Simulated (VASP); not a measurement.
A run of VASP 6.6.1:

File INCAR:

```
ALGO = Normal
EDIFF = 1E-7
EDIFFG = -0.01
ENCUT = 600
GGA = PS
IBRION = 2
ISIF = 3
ISMEAR = -1
LASPH = T
LCHARG = F
LREAL = F
LWAVE = F
NELM = 100
NSW = 60
PREC = Accurate
SIGMA = 0.05
```

File KPOINTS:

```
k-points
0
Gamma
  9 9 7
```

Contents of POSCAR:

```
TiPd
1.0
    2.8147090400      0.0000000000      0.0000000000
    0.0000000000      2.8147090400      0.0000000000
    0.0000000000      0.0000000000      3.8657642400
Pd Ti
1 1
Direct
    0.5000000000      0.5000000000      0.5000000000
    0.0000000000      0.0000000000      0.0000000000
```

Potentials or basis: VASP PAW PBE potentials, release 64 (Pd, Ti_sv).

Command:

```sh
$ cat potpaw_PBE.64/Pd/POTCAR potpaw_PBE.64/Ti_sv/POTCAR > POTCAR
$ mpirun -np 1 vasp_std > vasp.out
```

Hardware: 1 thread of Intel(R) Xeon(R) 6975P-C (Granite Rapids) (shared host).

Estimate the wall time of this run.

It took 52 s on 1 thread of Intel(R) Xeon(R) 6975P-C (Granite Rapids) (shared host), peak memory 0.18 GiB. Counts: scf iterations 68, k points 60, ion steps 7.
